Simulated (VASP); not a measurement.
# Si (P2_1/m) in VASP: single point with LDA

Aim: the single point of Si with LDA.

Everything below comes from runs of VASP 6.6.1. Logs are shortened: lines on timing, memory, paths and dates and some standing lists are left out, and cuts for length are marked.

### 1 The cell of the first run

It takes space group P2_1/m (No. 11, monoclinic). The conventional cell has a = 3.802 Å, b = 6.289 Å, c = 13.258 Å, α = 90.00°, β = 96.59°, γ = 90.00°. Si (site symmetry 1) has 4 Si at 2.33 to 2.35 Å within 3.1 Å. Within 3.1 Å of Si (site symmetry 1) lie 4 Si at 2.33 to 2.79 Å. Within 3.1 Å of Si (site symmetry 1) lie 4 Si at 2.33 to 2.35 Å. Within 3.1 Å of Si (site symmetry 1) lie 4 Si at 2.33 to 2.35 Å.

### 2 Single point, LDA (the part above a cut slid along it)

INCAR reads:

```
ALGO = Normal
EDIFF = 1E-6
ENCUT = 520
ISIF = 2
ISMEAR = 0
LASPH = True
LCHARG = False
LREAL = Auto
LWAVE = False
NBANDS = 46
NELM = 100
PREC = Accurate
SIGMA = 0.03
```

KPOINTS reads:

```
k-points
0
Gamma
  9 5 3
```

POSCAR reads:

```
Si
1.0
    1.9009877425     -3.2926073546      0.0000000000
    0.0000000000      0.0000000000     -6.2891201841
   12.1663215521      5.2681717674      0.0000000000
Si
16
Direct
    0.1666666667      0.9369667082      0.8333333333
   -0.0333333333      0.9369667082      0.0833333333
    0.3666666667      0.9369667082      0.3333333333
   -0.2333333333      0.9369667082      0.5833333333
    0.6333333333      0.4369667082      0.9166666667
    0.4333333333      0.4369667082      0.1666666667
   -0.1666666667      0.4369667082      0.4166666667
    0.2333333333      0.4369667082      0.6666666667
    0.1666666667      0.5630332918      0.8333333333
   -0.0333333333      0.5630332918      0.0833333333
    0.3666666667      0.5630332918      0.3333333333
   -0.2333333333      0.5630332918      0.5833333333
    0.6333333333      0.0630332918      0.9166666667
    0.4333333333      0.0630332918      0.1666666667
   -0.1666666667      0.0630332918      0.4166666667
    0.2333333333      0.0630332918      0.6666666667
```

Potentials or basis: VASP PAW LDA potentials, release 64 (Si).

The run is started by

```sh
$ cat potpaw_LDA.64/Si/POTCAR > POTCAR
$ mpirun -np 1 vasp_std > vasp.out
```

OUTCAR:

```text
EDIFF = 1E-6
   ENCUT = 520
   ISIF = 2
   ISMEAR = 0
   LASPH = True
   LREAL = Auto
   NELM = 100
   PREC = Accurate

 ion  position               nearest neighbor table
   1  0.167  0.937  0.833-  16 2.33  13 2.33  13 2.33   9 2.35
   2  0.967  0.937  0.083-  14 2.33  14 2.33  10 2.35  13 2.79
   3  0.367  0.937  0.333-  14 2.33  15 2.33  15 2.33  11 2.35
   4  0.767  0.937  0.583-  15 2.33  16 2.33  16 2.33  12 2.35
   5  0.633  0.437  0.917-   9 2.33   9 2.33  13 2.35  10 2.79
   6  0.433  0.437  0.167-  11 2.33  10 2.33  10 2.33  14 2.35
[... 8 lines left out ...]
  15  0.833  0.063  0.417-   4 2.33   3 2.33   3 2.33   7 2.35
  16  0.233  0.063  0.667-   1 2.33   4 2.33   4 2.33   8 2.35

  LATTYP: Found a simple monoclinic cell.
 ALAT       =     3.8019754850
 B/A-ratio  =     1.6541716823
 C/A-ratio  =     3.4871191548
 COS(beta)  =    -0.1147078669

  Lattice vectors:

 A1 = (   1.9009877425,  -3.2926073546,   0.0000000000)
 A2 = (   0.0000000000,   0.0000000000,   6.2891201841)
 A3 = ( -12.1663215521,  -5.2681717674,   0.0000000000)

Analysis of symmetry for initial positions (statically):
=====================================================================
 Subroutine PRICEL returns:
 Original cell was already a primitive cell.

 Routine SETGRP: Setting up the symmetry group for a
 simple monoclinic supercell.

 Subroutine GETGRP returns: Found  4 space group operations
 (whereof  1 operations were pure point group operations)
 out of a pool of  4 trial point group operations.

The static configuration has the point symmetry C_1 .
 The point group associated with its full space group is C_2h.

Analysis of symmetry for dynamics (positions and initial velocities):
=====================================================================
 Subroutine PRICEL returns:
 Original cell was already a primitive cell.

 Routine SETGRP: Setting up the symmetry group for a
 simple monoclinic supercell.

 Subroutine GETGRP returns: Found  4 space group operations
 (whereof  1 operations were pure point group operations)
 out of a pool of  4 trial point group operations.

The dynamic configuration has the point symmetry C_1 .
 The point group associated with its full space group is C_2h.

 Subroutine INISYM returns: Found  4 space group operations
 (whereof  1 operations are pure point group operations),
 and found     1 'primitive' translations

----------------------------------------------------------------------------------------

                                     Primitive cell

  volume of cell :     314.9192

  direct lattice vectors                    reciprocal lattice vectors
     1.900987742 -3.292607355  0.000000000     0.105208464 -0.242968539  0.000000000
     0.000000000  0.000000000 -6.289120184     0.000000000  0.000000000 -0.159004753
    12.166321552  5.268171767  0.000000000     0.065755290  0.037963834  0.000000000

  length of vectors
     3.801975485  6.289120184 13.257941540     0.264768828  0.159004753  0.075927669

  position of ions in fractional coordinates (direct lattice)
     0.166666667  0.936966708  0.833333333
     0.966666667  0.936966708  0.083333333
     0.366666667  0.936966708  0.333333333
     0.766666667  0.936966708  0.583333333
     0.633333333  0.436966708  0.916666667
     0.433333333  0.436966708  0.166666667
[... 8 lines left out ...]
     0.833333333  0.063033292  0.416666667
     0.233333333  0.063033292  0.666666667

  ion indices of the primitive-cell ions
   primitive index   ion index
                 1           1
                 2           2
                 3           3
                 4           4
                 5           5
                 6           6
[... 8 lines left out ...]
                15          15
                16          16

----------------------------------------------------------------------------------------

 KPOINTS: k-points

Automatic generation of k-mesh.
 Grid dimensions read from file:
 generate k-points for:    9    5    3

 Generating k-lattice:

  Cartesian coordinates                     Fractional coordinates (reciprocal lattice)
     0.011689829 -0.026996504  0.000000000     0.111111111  0.000000000  0.000000000
     0.000000000  0.000000000 -0.031800951     0.000000000  0.200000000  0.000000000
     0.021918430  0.012654611  0.000000000    -0.000000000  0.000000000  0.333333333

  Length of vectors
     0.029418759  0.031800951  0.025309223

  Shift w.r.t. Gamma in fractional coordinates (k-lattice)
     0.000000000  0.000000000  0.000000000

 Subroutine IBZKPT returns following result:
 ===========================================

 Found     42 irreducible k-points:

 Following reciprocal coordinates:
            Coordinates               Weight
  0.000000  0.000000  0.000000      1.000000
  0.111111  0.000000  0.000000      2.000000
  0.222222  0.000000  0.000000      2.000000
  0.333333  0.000000  0.000000      2.000000
  0.444444  0.000000  0.000000      2.000000
  0.000000  0.200000  0.000000      2.000000
[... 16 lines left out ...]
 -0.222222  0.000000  0.333333      2.000000
 -0.111111  0.000000  0.333333      2.000000
 [... further k-points ...]
   k-points           NKPTS =     42   k-points in BZ     NKDIM =     42   number of bands    NBANDS=     46
   number of dos      NEDOS =    301   number of ions     NIONS =     16
   total plane-waves  NPLWV = 134400
   dimension x,y,z NGX =    28 NGY =   48 NGZ =  100
   dimension x,y,z NGXF=    56 NGYF=   96 NGZF=  200
   ions per type =              16
   NGX,Y,Z   is equivalent  to a cutoff of  12.24, 12.69, 12.54 a.u.
   NGXF,Y,Z  is equivalent  to a cutoff of  24.49, 25.38, 25.08 a.u.
 SYSTEM =  unknown system
   PREC   = accura    normal or accurate (medium, high low for compatibility)
   ISTART =      0    job   : 0-new  1-cont  2-samecut
   ICHARG =      2    charge: 1-file 2-atom 10-const
   ISPIN  =      1    spin polarized calculation?
   LNONCOLLINEAR =      F non collinear calculations
   LSORBIT =      F    spin-orbit coupling
   LASPH  =      T    aspherical Exc in radial PAW
   ENCUT  =  520.0 eV  38.22 Ry    6.18 a.u.   7.07 11.69 24.65*2*pi/ulx,y,z
   NELM   =    100;   NELMIN=  2; NELMDL= -5     # of ELM steps
   EDIFF  = 0.1E-05   stopping-criterion for ELM
   LREAL  =      T    real-space projection
   EDIFFG = 0.1E-04   stopping-criterion for IOM
   NSW    =      0    number of steps for IOM
   IBRION =     -1    ionic relax: 0-MD 1-quasi-New 2-CG
   NFREE  =      0    steps in history (QN), initial steepest desc. (CG)
   ISIF   =      2    stress and relaxation
   ISYM   =      2    0-nonsym 1-usesym 2-fastsym
   POTIM  = 0.5000    time-step for ionic-motion
   TEBEG  =    0.0;   TEEND  =   0.0 temperature during run
   PSTRESS=    0.0 pullay stress
   NELECT =      64.0000    total number of electrons
   NUPDOWN=      -1.0000    fix difference up-down
   EMIN   =  10.00;   EMAX   =-10.00  energy-range for DOS
   EFERMI =   0.00;   METHOD = LEGACY
   ISMEAR =     0;   SIGMA  =   0.03  broadening in eV -4-tet -1-fermi 0-gaus
   EFERMI_NEDOS =   21; number of points for ismear=-14 and -15
   IALGO  =     38    algorithm
   IMIX   =      4    mixing-type and parameters
     AMIX     =   0.40;   BMIX     =  1.00
     AMIX_MAG =   1.60;   BMIX_MAG =  1.00
  volume/ion in A,a.u.               =      19.68       132.82
  Fermi-wavevector in a.u.,A,eV,Ry     =   0.962502  1.818866 12.604582  0.926411
  Thomas-Fermi vector in A             =   2.091967
   LORBIT       =      0    0 simple, 1 ext, 2 COOP (PROOUT), +10 PAW based schemes
   GGA     = CA    functional components
   LHFCALC =     F    Hartree Fock is set to
   AEXX    =    0.0000 exact exchange contribution
   IVDW    =     0    specifies the selected vdW correction
   LEPSILON=     F    determine dielectric tensor
   LRPA    =     F    only Hartree local field effects (RPA)
 non-spin polarized calculation
 Gauss-broadening in eV      SIGMA  =   0.03
  energy-cutoff  :      520.00
  volume of cell :      314.92
 maximum number of plane-waves:      8512
   NGX = 15   NGY = 23   NGZ = 49

 number of electron      63.9999998 magnetization

 Free energy of the ion-electron system (eV)
  ---------------------------------------------------
  ext. energy  EPLUGINS =         0.00000000
  ---------------------------------------------------
  free energy    TOTEN  =       -93.13284037 eV

  energy without entropy =      -93.13079760  energy(sigma->0) =      -93.13181899

 E-fermi :   5.9572     XC(G=0):  -9.7043

 val. band max:        5.9516228794   @ k =  -0.2222   0.2000   0.3333
 cond. band min:       5.9586672742   @ k =   0.3333   0.0000   0.3333
 fundamental gap:      0.0070443948
 Fermi energy:         5.9571948592

 k-point     1 :       0.0000    0.0000    0.0000
  band No.  band energies     occupation
      1      -6.1311      2.00000
      2      -5.4342      2.00000
      3      -5.3719      2.00000
      4      -3.9353      2.00000
      5      -3.7876      2.00000
      6      -3.0886      2.00000
[... 36 lines left out ...]
     43       8.9421      0.00000
     44       9.1883      0.00000

 k-point     2 :       0.1111    0.0000    0.0000
  band No.  band energies     occupation
      1      -6.0187      2.00000
      2      -5.3638      2.00000
      3      -5.2239      2.00000
      4      -3.8308      2.00000
      5      -3.6731      2.00000
      6      -3.0104      2.00000
[... 36 lines left out ...]
     43       9.0400      0.00000
     44       9.1270      0.00000

 k-point     3 :       0.2222    0.0000    0.0000
  band No.  band energies     occupation
      1      -5.6855      2.00000
      2      -5.1005      2.00000
      3      -4.8451      2.00000
      4      -3.5231      2.00000
      5      -3.3328      2.00000
      6      -2.7364      2.00000
[... 976 lines left out ...]
     43       9.4780      0.00000
     44       9.7297      0.00000

 k-point    24 :      -0.1111    0.0000    0.3333
  band No.  band energies     occupation
      1      -5.9161      2.00000
      2      -5.7337      2.00000
      3      -4.6920      2.00000
      4      -4.2410      2.00000
      5      -3.5705      2.00000
      6      -3.3802      2.00000
[... 36 lines left out ...]
     43       9.0141      0.00000
     44       9.1069      0.00000

 [... further k-points ...]

 [bands above 44 left out]

------------------------ aborting loop because EDIFF is reached ----------------------------------------

  FORCE on cell =-STRESS in cart. coord.  units (eV):
  Direction    XX          YY          ZZ          XY          YZ          ZX
  --------------------------------------------------------------------------------------
  -------------------------------------------------------------------------------------
  Total       -5.0593115      1.2518478     -3.6398541      4.1013412      0.0000000      0.0000000
  in kB      -25.7396630      6.3688786    -18.5180570     20.8659105      0.0000000      0.0000000
  external PRESSURE =     -12.6296138 kB  Pullay stress =       0.0000000 kB

 VOLUME and BASIS-vectors are now :
 -----------------------------------------------------------------------------
  energy-cutoff  :      520.00
  volume of cell :      314.92
      direct lattice vectors                 reciprocal lattice vectors
     1.900987742 -3.292607355  0.000000000     0.105208464 -0.242968539  0.000000000
     0.000000000  0.000000000 -6.289120184     0.000000000  0.000000000 -0.159004753
    12.166321552  5.268171767  0.000000000     0.065755290  0.037963834  0.000000000

 POSITION                                       TOTAL-FORCE (eV/Angst)
 -----------------------------------------------------------------------------------
     10.45543      3.84138     -5.89270        -0.005258      0.032486      0.065128
      2.85148     -2.74384     -5.89270        -0.823167      0.288963      0.105796
      4.75247      0.54877     -5.89270         0.039466      0.144941      0.091029
      8.55444      0.54877     -5.89270         0.001429      0.026089      0.076214
     12.35642      2.74384     -2.74814         0.823167     -0.288963      0.105796
      2.85148     -0.54877     -2.74814         0.005258     -0.032486      0.065128
[... 8 lines left out ...]
      6.65346     -0.54877     -0.39642        -0.001429     -0.026089     -0.076214
      8.55444      2.74384     -0.39642        -0.039466     -0.144941     -0.091029
 -----------------------------------------------------------------------------------
    total drift:                               -0.000014      0.000008      0.000000

  FREE ENERGIE OF THE ION-ELECTRON SYSTEM (eV)
  ---------------------------------------------------
  free  energy   TOTEN  =       -93.1328403700 eV

  energy  without entropy=      -93.1307976001  energy(sigma->0) =      -93.13181899
```

It took 16 min on 1 thread of Intel Xeon 8259CL, shared host; peak memory 0.51 GiB.

What came out:

```yaml
Free_energy: -93.1328 eV
Pressure: -1.3 GPa
Largest_force: 0.879 eV/Å
Band_gap_on_the_k_mesh: zero (bands 32 and 33 overlap by 1.10 eV)
```

Forces in eV/Å, atoms in the order of the input:
```
Si  -0.005  0.032  0.065
Si  -0.823  0.289  0.106
Si   0.039  0.145  0.091
Si   0.001  0.026  0.076
Si   0.823 -0.289  0.106
Si   0.005 -0.032  0.065
Si  -0.001 -0.026  0.076
Si  -0.039 -0.145  0.091
Si  -0.005  0.032 -0.065
Si  -0.823  0.289 -0.106
Si   0.039  0.145 -0.091
Si   0.001  0.026 -0.076
Si   0.823 -0.289 -0.106
Si   0.005 -0.032 -0.065
Si  -0.001 -0.026 -0.076
Si  -0.039 -0.145 -0.091
```

Levels at points of the mesh, in eV from the Fermi level:
```csv
k point,band 28,band 29,band 30,band 31,band 32,band 33,band 34,band 35,band 36,band 37
"(0.00, 0.00, 0.00)",-0.97,-0.23,-0.20,-0.08,0.27,0.71,0.74,1.19,1.64,2.08
```

Caveat: the cell differs from its parent crystal (the part above a cut slid along it).
